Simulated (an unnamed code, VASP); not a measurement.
# HCl: VASP beside the unnamed code

Wanted: the spread between two codes on one cell, functional and k mesh. The cell is taken from a series of VASP runs on this material, whose earlier steps may have relaxed, scaled or displaced it; both programs get it as it stands.

Method: plane waves, with VASP 6.6.1 beside it; band structure at PBEsol and band structure at PBEsol, spin-orbit coupling, in the unnamed code.

## Step 1: The starting structure

It takes space group Fmmm (No. 69, orthorhombic). The conventional cell has a = 5.030 Å, b = 5.350 Å, c = 5.710 Å, α = 90.00°, β = 90.00°, γ = 90.00°. H has 2 Cl at 2.52 Å nearest. Cl has 2 H at 2.52 Å nearest. Farther neighbours and most contacts between anions are not listed.

Structure file:

```cif
data_structure
_symmetry_space_group_name_H-M 'P 1'
_symmetry_Int_Tables_number 1
_cell_length_a 3.9124
_cell_length_b 3.8048
_cell_length_c 3.6716
_cell_angle_alpha 63.078
_cell_angle_beta 60.123
_cell_angle_gamma 56.799
_cell_volume 38.41
loop_
_atom_site_label
_atom_site_type_symbol
_atom_site_fract_x
_atom_site_fract_y
_atom_site_fract_z
_atom_site_occupancy
H1 H 0.00000 0.00000 0.00000 1
Cl2 Cl 0.50000 0.50000 0.50000 1
```

## Step 2: unnamed code: band structure, PBEsol

The unnamed code runs on its default PAW (the set named soft_2) files.

A single point gives forces, pressure and levels at one fixed geometry, so differences don't come from the geometry; what else differs is listed under the comparison.

File input.yaml:

```yaml
crystal:
  lattice:
    - [0.0, 2.675, 2.855]
    - [2.515, 0.0, 2.855]
    - [2.515, 2.675, 0.0]
  atoms:
    - { symbol: H, position: [0.0, 0.0, 0.0] }
    - { symbol: Cl, position: [0.5, 0.5, 0.5] }
hamiltonian:
  xc: pbesol
  pseudopotentials: { kind: paw }
kpoints:
  mp_grid: { grid: [12, 12, 12] }
  band_path:
    path:
      - [0.0, 0.0, 0.0]
      - [0.21739, 0.0, 0.21739]
      - [0.45652, 0.0, 0.45652]
      - [0.5, 0.07757, 0.57757]
      - [0.5, 0.17453, 0.67453]
      - [0.43188, 0.28323, 0.71511]
      - [0.28202, 0.4157, 0.69772]
      - [0.1623, 0.5, 0.6623]
      - [0.08115, 0.5, 0.58115]
      - [0.0, 0.5, 0.5]
      - [0.0, 0.26087, 0.26087]
      - [0.0, 0.04348, 0.04348]
      - [0.17391, 0.17391, 0.0]
      - [0.41304, 0.41304, 0.0]
      - [0.58174, 0.5, 0.08174]
      - [0.71798, 0.5, 0.21798]
      - [0.80996, 0.47227, 0.3377]
      - [0.79755, 0.37058, 0.42696]
      - [0.77489, 0.28459, 0.5097]
      - [0.64994, 0.2566, 0.60666]
      - [0.5125, 0.22581, 0.71332]
      - [0.5, 0.6686, 0.1686]
      - [0.5, 0.54817, 0.04817]
      - [0.05546, 0.55546, 0.5]
      - [0.15715, 0.65715, 0.5]
      - [0.73741, 0.23741, 0.5]
      - [0.61246, 0.11246, 0.5]
      - [0.47826, 0.47826, 0.47826]
      - [0.23913, 0.23913, 0.23913]
      - [0.0, 0.0, 0.0]
    npoints: 1
scf:
  occupations: { method: gaussian, width: 0.02 }
  n_extra_bands: 7
output:
  forces: true
  stress: true
  eigenvalues: true
```

The run is started by

```sh
$ dft run input.yaml --threads 2 --pin off --max-ram 4608MiB --backend cpu --events-out ev --progress --plain --runs-dir out
```

Numbers of over 12 decimals in the logs are rounded to 6 here.

The log of the run:

```text
scf.n_extra_bands = 7 over 4 filled bands (N_el = 8.0): the run solves 11 bands
Engine: dft, x86_64-unknown-linux-gnu
Pseudopotentials: kind: paw
Pseudopotential: H, paw, valence charge 1, recommended cutoff 420 eV (normal), H.paw
Pseudopotential: Cl, paw, valence charge 7, recommended cutoff 420 eV (normal), Cl.paw
Functional definition: PBEsol
  exchange = pbesol_x
  correlation = pbesol_c
Crystal: 2 atoms, lattice volume = 38.415 Å³
Basis set: ecut = 420 eV, 753 PW (Γ), exchange–correlation on 54×54×50 points (8 copies of the dense FFT grid, shifted against one another)
Bands: 11, of which v1, the nominal top of the filled ones, is band 4 counted from 1 (3 counted from 0)
Symmetry: 8 space group operations
Space group: Fmmm (ITA 69), of the structure as read, at distance tolerance 3.4e-5 Å
k-points: 280 of 1728
Non-local potential: H, projectors of the file, l = 0: 2, l = 1: 1
Non-local potential: Cl, projectors of the file, l = 0: 2, l = 1: 2, l = 2: 2
PAW form: soft (Blöchl's): semilocal exchange-correlation on the pseudo side does not see the compensation charge
PAW frozen core: Cl, regenerated for the run's functional, and the local potential with it (the file was generated under x = pbe(κ = 0.804, μ = 0.219515), c = pbe(β = 0.066725))
PAW one-centre angular grid: H, 110 points (default); XC on 64 Gauss nodes
PAW one-centre angular grid: Cl, 110 points (default); XC on 64 Gauss nodes
Initial density: superposition of atomic densities (neutral atoms: chi_scale 0, normalization atom), corrected by the library's trained network
Initial wavefunctions: pseudopotential atomic-orbital guess
Functional: x = pbesol(κ = 0.804, μ = 0.123457), c = pbesol(β = 0.046)
SCF iter   1: F=—  HF=-1074.432761 eV  |F-HF|=—  |Δ(HF+E_count)|=         —  Δρ=7.53e-3  dr2=2.65e-2  ethr=1.77e-3  ⟨swp⟩=7.5  Hψ=22129  notcnv=0
preconditioner: auto → none  [insulator: Δε(μ)=0.035 eV  Ē_g=15.719 eV  σ=0.020 eV  W_gap=0.76  n_scr=8 (ndim 8)  ℏωp=16.9 eV  f_vac=0.000  D(μ)=0.17/eV (n_scr^D=0)  ε∞_Penn≈2.2]
SCF iter   2: F=—  HF=-1074.430704 eV  |F-HF|=—  |Δ(HF+E_count)|=   2.06e-3  Δρ=3.84e-3  dr2=5.54e-3  ethr=3.32e-4  ⟨swp⟩=1.1  Hψ=5344  notcnv=0  defer=206
SCF iter   3: F=—  HF=-1074.430674 eV  |F-HF|=—  |Δ(HF+E_count)|=   3.02e-5  Δρ=1.04e-3  dr2=5.06e-4  ethr=6.93e-5  ⟨swp⟩=2.0  Hψ=3836  notcnv=0  defer=525
SCF iter   4: F=—  HF=-1074.430610 eV  |F-HF|=—  |Δ(HF+E_count)|=   6.34e-5  Δρ=4.06e-4  dr2=6.56e-5  ethr=6.32e-6  ⟨swp⟩=1.0  Hψ=2494  notcnv=0  defer=597
SCF iter   5: F=—  HF=-1074.430622 eV  |F-HF|=—  |Δ(HF+E_count)|=   1.12e-5  Δρ=4.15e-5  dr2=9.10e-7  ethr=8.20e-7  ⟨swp⟩=2.1  Hψ=3538  notcnv=0  defer=597
SCF iter   6: F=—  HF=-1074.430622 eV  |F-HF|=—  |Δ(HF+E_count)|=   1.09e-7  Δρ=1.32e-5  dr2=1.14e-7  ethr=1.25e-9  ⟨swp⟩=7.5  Hψ=15628  notcnv=0
SCF iter   7: F=-1074.430622 eV  HF=-1074.430622 eV  |F-HF|=1.05e-8  |Δ(HF+E_count)|=   2.22e-8  Δρ=4.67e-6  dr2=1.38e-8  ethr=1.25e-9  ⟨swp⟩=3.4  Hψ=6562  notcnv=0
SCF 1 converged in 7 iterations: F = -1074.430622 eV  dr2 = 1.38e-8
  greatest PAW one-centre occupation: 0.911 electrons in one spin orbital (limit 2), on the Cl atom at site 1 (counted from 0), in its partial waves of l = 0
NSCF: frozen V_eff on 30 k-points
SCF converged after 7 iterations
Free energy (F): -1074.430622 eV
Harris-Foulkes:  -1074.430622 eV  (|F-HF|=1.05e-8)
Internal energy: -1074.430556 eV  (E = F + TS)
E sigma→0 (E₀):  -1074.430589 eV
Entropy (-TS):   -0.000066 eV (-0.033 meV/atom)
Fermi energy:    -0.987618 eV
--- Per-component energies (eV) ---
  E_band       = -41.192201
  E_kinetic    = 164.407856
  E_local      = -266.028144  (includes V_loc(G=0)·N_el)
  E_nonlocal   = 29.709238
  E_hartree    = 77.261586
  E_xc         = -110.100727
  E_vxc        = -126.687382  (∫ρ·V_xc dr)
  E_paw        = -641.582746  (= ΣΔE_a)
  E_vpaw       = 2.881733  (= ΣTr[D̂ρ^β])
  E_aug_tail   = -0.000442  (compensation charges beyond the density's cutoff)
  E_ewald      = -328.175608
  E_core_change = 0.078432  (= ΣΔE_core)
  E_smearing   = -0.000066  (= −TS)
  E_closure    = 0.000000  (closes the sum)
  Σ components = -1074.430622   (vs F -1074.430622, Δ=0.00e0)
--- Forces (eV/Å), atoms counted from 1 ---
  atom   1  H      0.00000000     0.00000000     0.00000000
  atom   2  Cl     0.00000000     0.00000000    -0.00000000
  max |Σ_I F_I| component: 3.16e-30 eV/Å
--- Stress (GPa, compression-positive) ---
      -16.030309       0.000000       0.000000
        0.000000     -10.102605       0.000000
        0.000000       0.000000      -6.183669
  P = ⅓ Tr σ = -10.7722 GPa (-107.722 kbar)
--- Band table (eV; the first three rows and the last of 280) ---
  k-point 0: bands = [-14.2556, -1.1869, -1.0716, -1.0054, -0.9567, 10.3252, 10.9855, 11.5129, ... 3 higher]
  k-point 1: bands = [-14.2265, -1.8702, -1.0958, -0.9979, -0.3238, 10.1194, 10.9649, 11.4179, ... 3 higher]
  k-point 2: bands = [-14.1453, -2.6339, -1.1143, -1.0648, 0.3434, 9.3408, 10.9213, 11.3385, ... 3 higher]
  k-point 279: bands = [-13.7654, -2.9757, -1.7844, -1.4801, -1.0821, 8.5390, 10.7928, 14.1312, ... 3 higher]
```

Elapsed: 3.7 s, on 2 threads of Intel Xeon Platinum 8488C (Sapphire Rapids), shared host; peak memory 0.42 GiB.

## Step 3: VASP: band structure, PBEsol

The same cell, functional, mesh and smearing now go to VASP, with its own data sets and cutoff.

Lines of VASP's logs that name or quote its potential files are left out.

File INCAR:

```
SYSTEM = HCl
PREC = Accurate
ENCUT = 400
EDIFF = 1E-06
NELM = 100
ISMEAR = 0
SIGMA = 0.02
LREAL = .FALSE.
ALGO = Normal
GGA = PS
NBANDS = 16
LORBIT = 11
LWAVE = .FALSE.
LCHARG = .FALSE.
KPAR = 4
ISIF = 2
```

File POSCAR:

```
HCl
1.0
    0.0000000000      2.6750000000      2.8550000000
    2.5150000000      0.0000000000      2.8550000000
    2.5150000000      2.6750000000      0.0000000000
H Cl
1 1
Direct
    0.0000000000      0.0000000000      0.0000000000
    0.5000000000      0.5000000000      0.5000000000
```

File KPOINTS:

```
Automatic mesh
0
Gamma
12 12 12
0 0 0
```

File KPOINTS_OPT:

```
Line mode
24
Line-mode
Reciprocal
  0.00000000   0.00000000   0.00000000 GAMMA
  0.50000000   0.00000000   0.50000000 Y

  0.50000000   0.00000000   0.50000000 Y
  0.50000000   0.22301305   0.72301305 C

  0.50000000   0.22301305   0.72301305 C
  0.18664913   0.50000000   0.68664913 D

  0.18664913   0.50000000   0.68664913 D
  0.00000000   0.50000000   0.50000000 X

  0.00000000   0.50000000   0.50000000 X
  0.00000000   0.00000000   0.00000000 GAMMA

  0.00000000   0.00000000   0.00000000 GAMMA
  0.50000000   0.50000000   0.00000000 Z

  0.50000000   0.50000000   0.00000000 Z
  0.81335087   0.50000000   0.31335087 D1

  0.81335087   0.50000000   0.31335087 D1
  0.78738660   0.28738660   0.50000000 H

  0.78738660   0.28738660   0.50000000 H
  0.50000000   0.22301305   0.72301305 C

  0.50000000   0.77698695   0.27698695 C1
  0.50000000   0.50000000   0.00000000 Z

  0.00000000   0.50000000   0.50000000 X
  0.21261340   0.71261340   0.50000000 H1

  0.78738660   0.28738660   0.50000000 H
  0.50000000   0.00000000   0.50000000 Y

  0.50000000   0.50000000   0.50000000 L
  0.00000000   0.00000000   0.00000000 GAMMA
```

Potentials, in the order of the species: H and Cl (PBE family, release 64).

The run is started by

```sh
$ mpirun -np 4 vasp_std
```

The log of the run:

```text
[banner, memory and clock lines left out]
running    4 mpi-ranks, on    1 nodes
 distrk:  each k-point on    1 cores,    4 groups
 distr:  one band on    1 cores,    1 groups

 POSCAR found type information on POSCAR H Cl
 POSCAR found :  2 types and       2 ions
|                                                                             |
|               ----> ADVICE to this user running VASP <----                  |
|                                                                             |
|     You enforced a specific xc type in the INCAR file but a different       |
|     [... a line on the potential file left out ...]
|     I HOPE YOU KNOW WHAT YOU ARE DOING!                                     |
|                                                                             |

 LDA part: xc-table for (Slater+PW92), standard interpolation
 POSCAR, INCAR and KPOINTS ok, starting setup
 FFT: planning ... GRIDC
 FFT: planning ... GRID_SOFT
 FFT: planning ... GRID
 WAVECAR not read
 entering main loop
       N       E                     dE             d eps       ncg     rms          rms(c)
DAV:   1     0.251763807404E+02    0.25176E+02   -0.25585E+03  9032   0.314E+02
DAV:   2    -0.240660223760E+01   -0.27583E+02   -0.25702E+02 12320   0.787E+01
DAV:   3    -0.366288785360E+01   -0.12563E+01   -0.12550E+01 10712   0.171E+01
DAV:   4    -0.366953517171E+01   -0.66473E-02   -0.66472E-02 11920   0.139E+00
DAV:   6    -0.329346715288E+01    0.37613E+00   -0.19275E+00 11256   0.216E+00    0.158E+00
DAV:   7    -0.327595944333E+01    0.17508E-01   -0.20260E-02 10216   0.605E-01    0.822E-01
DAV:   8    -0.327011140785E+01    0.58480E-02   -0.18679E-02 11440   0.535E-01    0.318E-01
DAV:   9    -0.327014548424E+01   -0.34076E-04   -0.32931E-04 10512   0.845E-02    0.334E-01
DAV:  10    -0.327016936172E+01   -0.23877E-04   -0.12744E-05 12248   0.153E-02    0.307E-01
DAV:  11    -0.327009413730E+01    0.75224E-04   -0.82862E-05 11192   0.448E-02    0.190E-01
DAV:  12    -0.327012798212E+01   -0.33845E-04   -0.78495E-06 11072   0.136E-02    0.153E-01
DAV:  13    -0.327015501757E+01   -0.27035E-04   -0.42147E-06 11128   0.967E-03    0.122E-01
DAV:  14    -0.327018268325E+01   -0.27666E-04   -0.11479E-05 10896   0.159E-02    0.645E-02
DAV:  15    -0.327019221425E+01   -0.95310E-05   -0.59642E-06 11560   0.114E-02    0.247E-02
DAV:  16    -0.327019375917E+01   -0.15449E-05   -0.94518E-07 10336   0.453E-03    0.894E-03
DAV:  17    -0.327019403481E+01   -0.27564E-06   -0.27430E-07  5128   0.244E-03
   1 F= -.32701940E+01 E0= -.32701612E+01  d E =-.657422E-04
 Start KPOINTS_OPT (optional k-point list driver)
k-point batch [1-280\312]
       N       E                     dE             ncg
DAV:   1    -0.621641618427E+04   -0.74639E+05     8992
DAV:   2    -0.131336423674E+05   -0.69172E+04    12440
DAV:   3    -0.134405367848E+05   -0.30689E+03    10576
DAV:   4    -0.134422040565E+05   -0.16673E+01    12240
DAV:   5    -0.134422208003E+05   -0.16744E-01    10568
DAV:   6    -0.134422210220E+05   -0.22166E-03    12192
DAV:   7    -0.134422210249E+05   -0.29340E-05     8408
DAV:   8    -0.134422210252E+05   -0.30516E-06     9448
k-point batch [281-312\312]
       N       E                     dE             ncg
DAV:   1     0.609733607811E+05   -0.51811E+04     1048
DAV:   2     0.601606209753E+05   -0.81274E+03     1360
DAV:   3     0.601241837405E+05   -0.36437E+02     1200
DAV:   4     0.601239942313E+05   -0.18951E+00     1384
DAV:   5     0.601239925156E+05   -0.17157E-02     1272
DAV:   6     0.601239924950E+05   -0.20522E-04     1368
DAV:   7     0.601239924948E+05   -0.24270E-06     1024
```

OUTCAR, selected parts (step 3):

```text
ion  position               nearest neighbor table
   1  0.000  0.000  0.000-
   2  0.500  0.500  0.500-

  LATTYP: Found a face centered orthorhombic cell.
 ALAT       =     5.0300000000
 B/A-ratio  =     1.0636182903
 C/A-ratio  =     1.1351888668

 Subroutine GETGRP returns: Found  8 space group operations
 (whereof  8 operations were pure point group operations)

The static configuration has the point symmetry D_2h.

 Found    280 irreducible k-points:

   k-points           NKPTS =    280   k-points in BZ     NKDIM =    280   number of bands    NBANDS=     16

   dimension x,y,z NGX =    28 NGY =   28 NGZ =   24
   dimension x,y,z NGXF=    56 NGYF=   56 NGZF=   48

   ENCUT  =  400.0 eV  29.40 Ry    5.42 a.u.   6.38  6.20  5.99*2*pi/ulx,y,z

   NELECT =       8.0000    total number of electrons

 k-points in reciprocal lattice and weights: Automatic mesh
   0.00000000  0.00000000  0.00000000       0.001
   0.08333333  0.00000000  0.00000000       0.005
   0.16666667 -0.00000000 -0.00000000       0.005
   0.25000000 -0.00000000 -0.00000000       0.005
   0.33333333 -0.00000000 -0.00000000       0.005
   0.41666667  0.00000000  0.00000000       0.005
   0.50000000 -0.00000000 -0.00000000       0.002
   0.08333333  0.08333333  0.00000000       0.001
   0.16666667  0.08333333 -0.00000000       0.005
[...]
-0.08333333  0.41666667  0.50000000       0.001
   0.00000000  0.50000000  0.50000000       0.001

 average (electrostatic) potential at core
       1 -38.2014       2 -95.8172

 E-fermi :  -1.8288

 k-point     1 :       0.0000    0.0000    0.0000
  band No.  band energies     occupation
      1     -15.0976      2.00000
      2      -2.0296      2.00000
      3      -1.9109      2.00000
      4      -1.8470      1.80121
      5      -1.7976      0.02747
      6       9.5057      0.00000
      7      10.3350      0.00000
      8      10.8716      0.00000
      9      11.3330      0.00000
    ...

 k-point     2 :       0.0833    0.0000    0.0000
  band No.  band energies     occupation
      1     -15.0685      2.00000
      2      -2.7118      2.00000
      3      -1.9378      2.00000
      4      -1.8391      1.53289
      5      -1.1637      0.00000
      6       9.3021      0.00000
      7      10.2989      0.00000
      8      10.7548      0.00000
      9      11.2805      0.00000
    ...

 k-point     3 :       0.1667   -0.0000   -0.0000
  band No.  band energies     occupation
      1     -14.9872      2.00000
      2      -3.4762      2.00000
      3      -1.9564      2.00000
      4      -1.9061      2.00000
      5      -0.4960      0.00000
      6       8.5356      0.00000
      7      10.2305      0.00000
      8      10.6178      0.00000
      9      11.3451      0.00000
    ...

  Total       -3.8721048     -2.4551490     -1.5170507      0.0000000      0.0000000      0.0000000
  in kB     -161.4952665   -102.3977823    -63.2721778      0.0000000      0.0000000      0.0000000
  external PRESSURE =    -109.0550755 kB  Pullay stress =       0.0000000 kB

  energy-cutoff  :      400.00
  volume of cell :       38.41
      direct lattice vectors                 reciprocal lattice vectors
     0.000000000  2.675000000  2.855000000    -0.198807157  0.186915888  0.175131349
     2.515000000  0.000000000  2.855000000     0.198807157 -0.186915888  0.175131349
     2.515000000  2.675000000  0.000000000     0.198807157  0.186915888 -0.175131349

 POSITION                                       TOTAL-FORCE (eV/Angst)
 -----------------------------------------------------------------------------------
      0.00000      0.00000      0.00000        -0.000000      0.000000      0.000000
      2.51500      2.67500      2.85500         0.000000      0.000000      0.000000
 -----------------------------------------------------------------------------------
    total drift:                                0.000000      0.000000      0.000000

  FREE ENERGIE OF THE ION-ELECTRON SYSTEM (eV)
  ---------------------------------------------------
  free  energy   TOTEN  =        -3.2701940348 eV

  energy  without entropy=       -3.2701282926  energy(sigma->0) =       -3.27016116

 total charge
# of ion       s       p       d       tot
------------------------------------------
    1        0.234   0.003   0.000   0.237
    2        1.609   3.315   0.000   4.924
--------------------------------------------------
tot          1.844   3.318   0.000   5.161

[... 3 further parts left out ...]
```

The run ends at a pressure of -10.91 GPa.

## Step 4: Comparison

Known differences besides the potentials themselves: the cutoff is 420 eV in the unnamed code and 400 eV in VASP; the unnamed code makes its cores anew for this functional, VASP keeps those of its PBE data sets; VASP leaves aspherical gradient terms in its spheres out (LASPH is not set), the unnamed code keeps them. Total energies have different zeros and are not compared.

The two programs side by side:

```tsv
quantity	unnamed code	VASP	difference
pressure (GPa)	-10.77	-10.91	+0.13
```

Levels from 3 eV below to 2 eV above the Fermi level differ by 2 meV r.m.s. and 3 meV at most; each VASP level is matched to the nearest of the unnamed code, which flatters the figure a little.

## Step 5: What the set-up changes

Further runs change the set-up of one program: the unnamed code's method, potentials or start, or VASP's data sets, cutoff or form of LDA. The table gives the unnamed code less VASP for each quantity, since a change that brings one quantity closer may part another.

```tsv
run	pressure (GPa)
as above	0.13
The unnamed code's all-electron LAPW method	0.13
```

The further unnamed-code run took 7.9 s on 2 threads of Intel Xeon Platinum 8488C (Sapphire Rapids), shared host.

(Continued in part 2 of 2.)

[Lines on the potential files, build, host, timing and source positions are cut from VASP's logs without a mark.]

[Logs are printed without paths, hosts, clocks, repeated set-up lines and the standing remarks that a program may print on its own settings, such as how far it seeks lower states.]

[Hosts, paths, dates, database ids (printed as entryN), source tags and the programs' standing remarks are cut or masked in the printed files.]
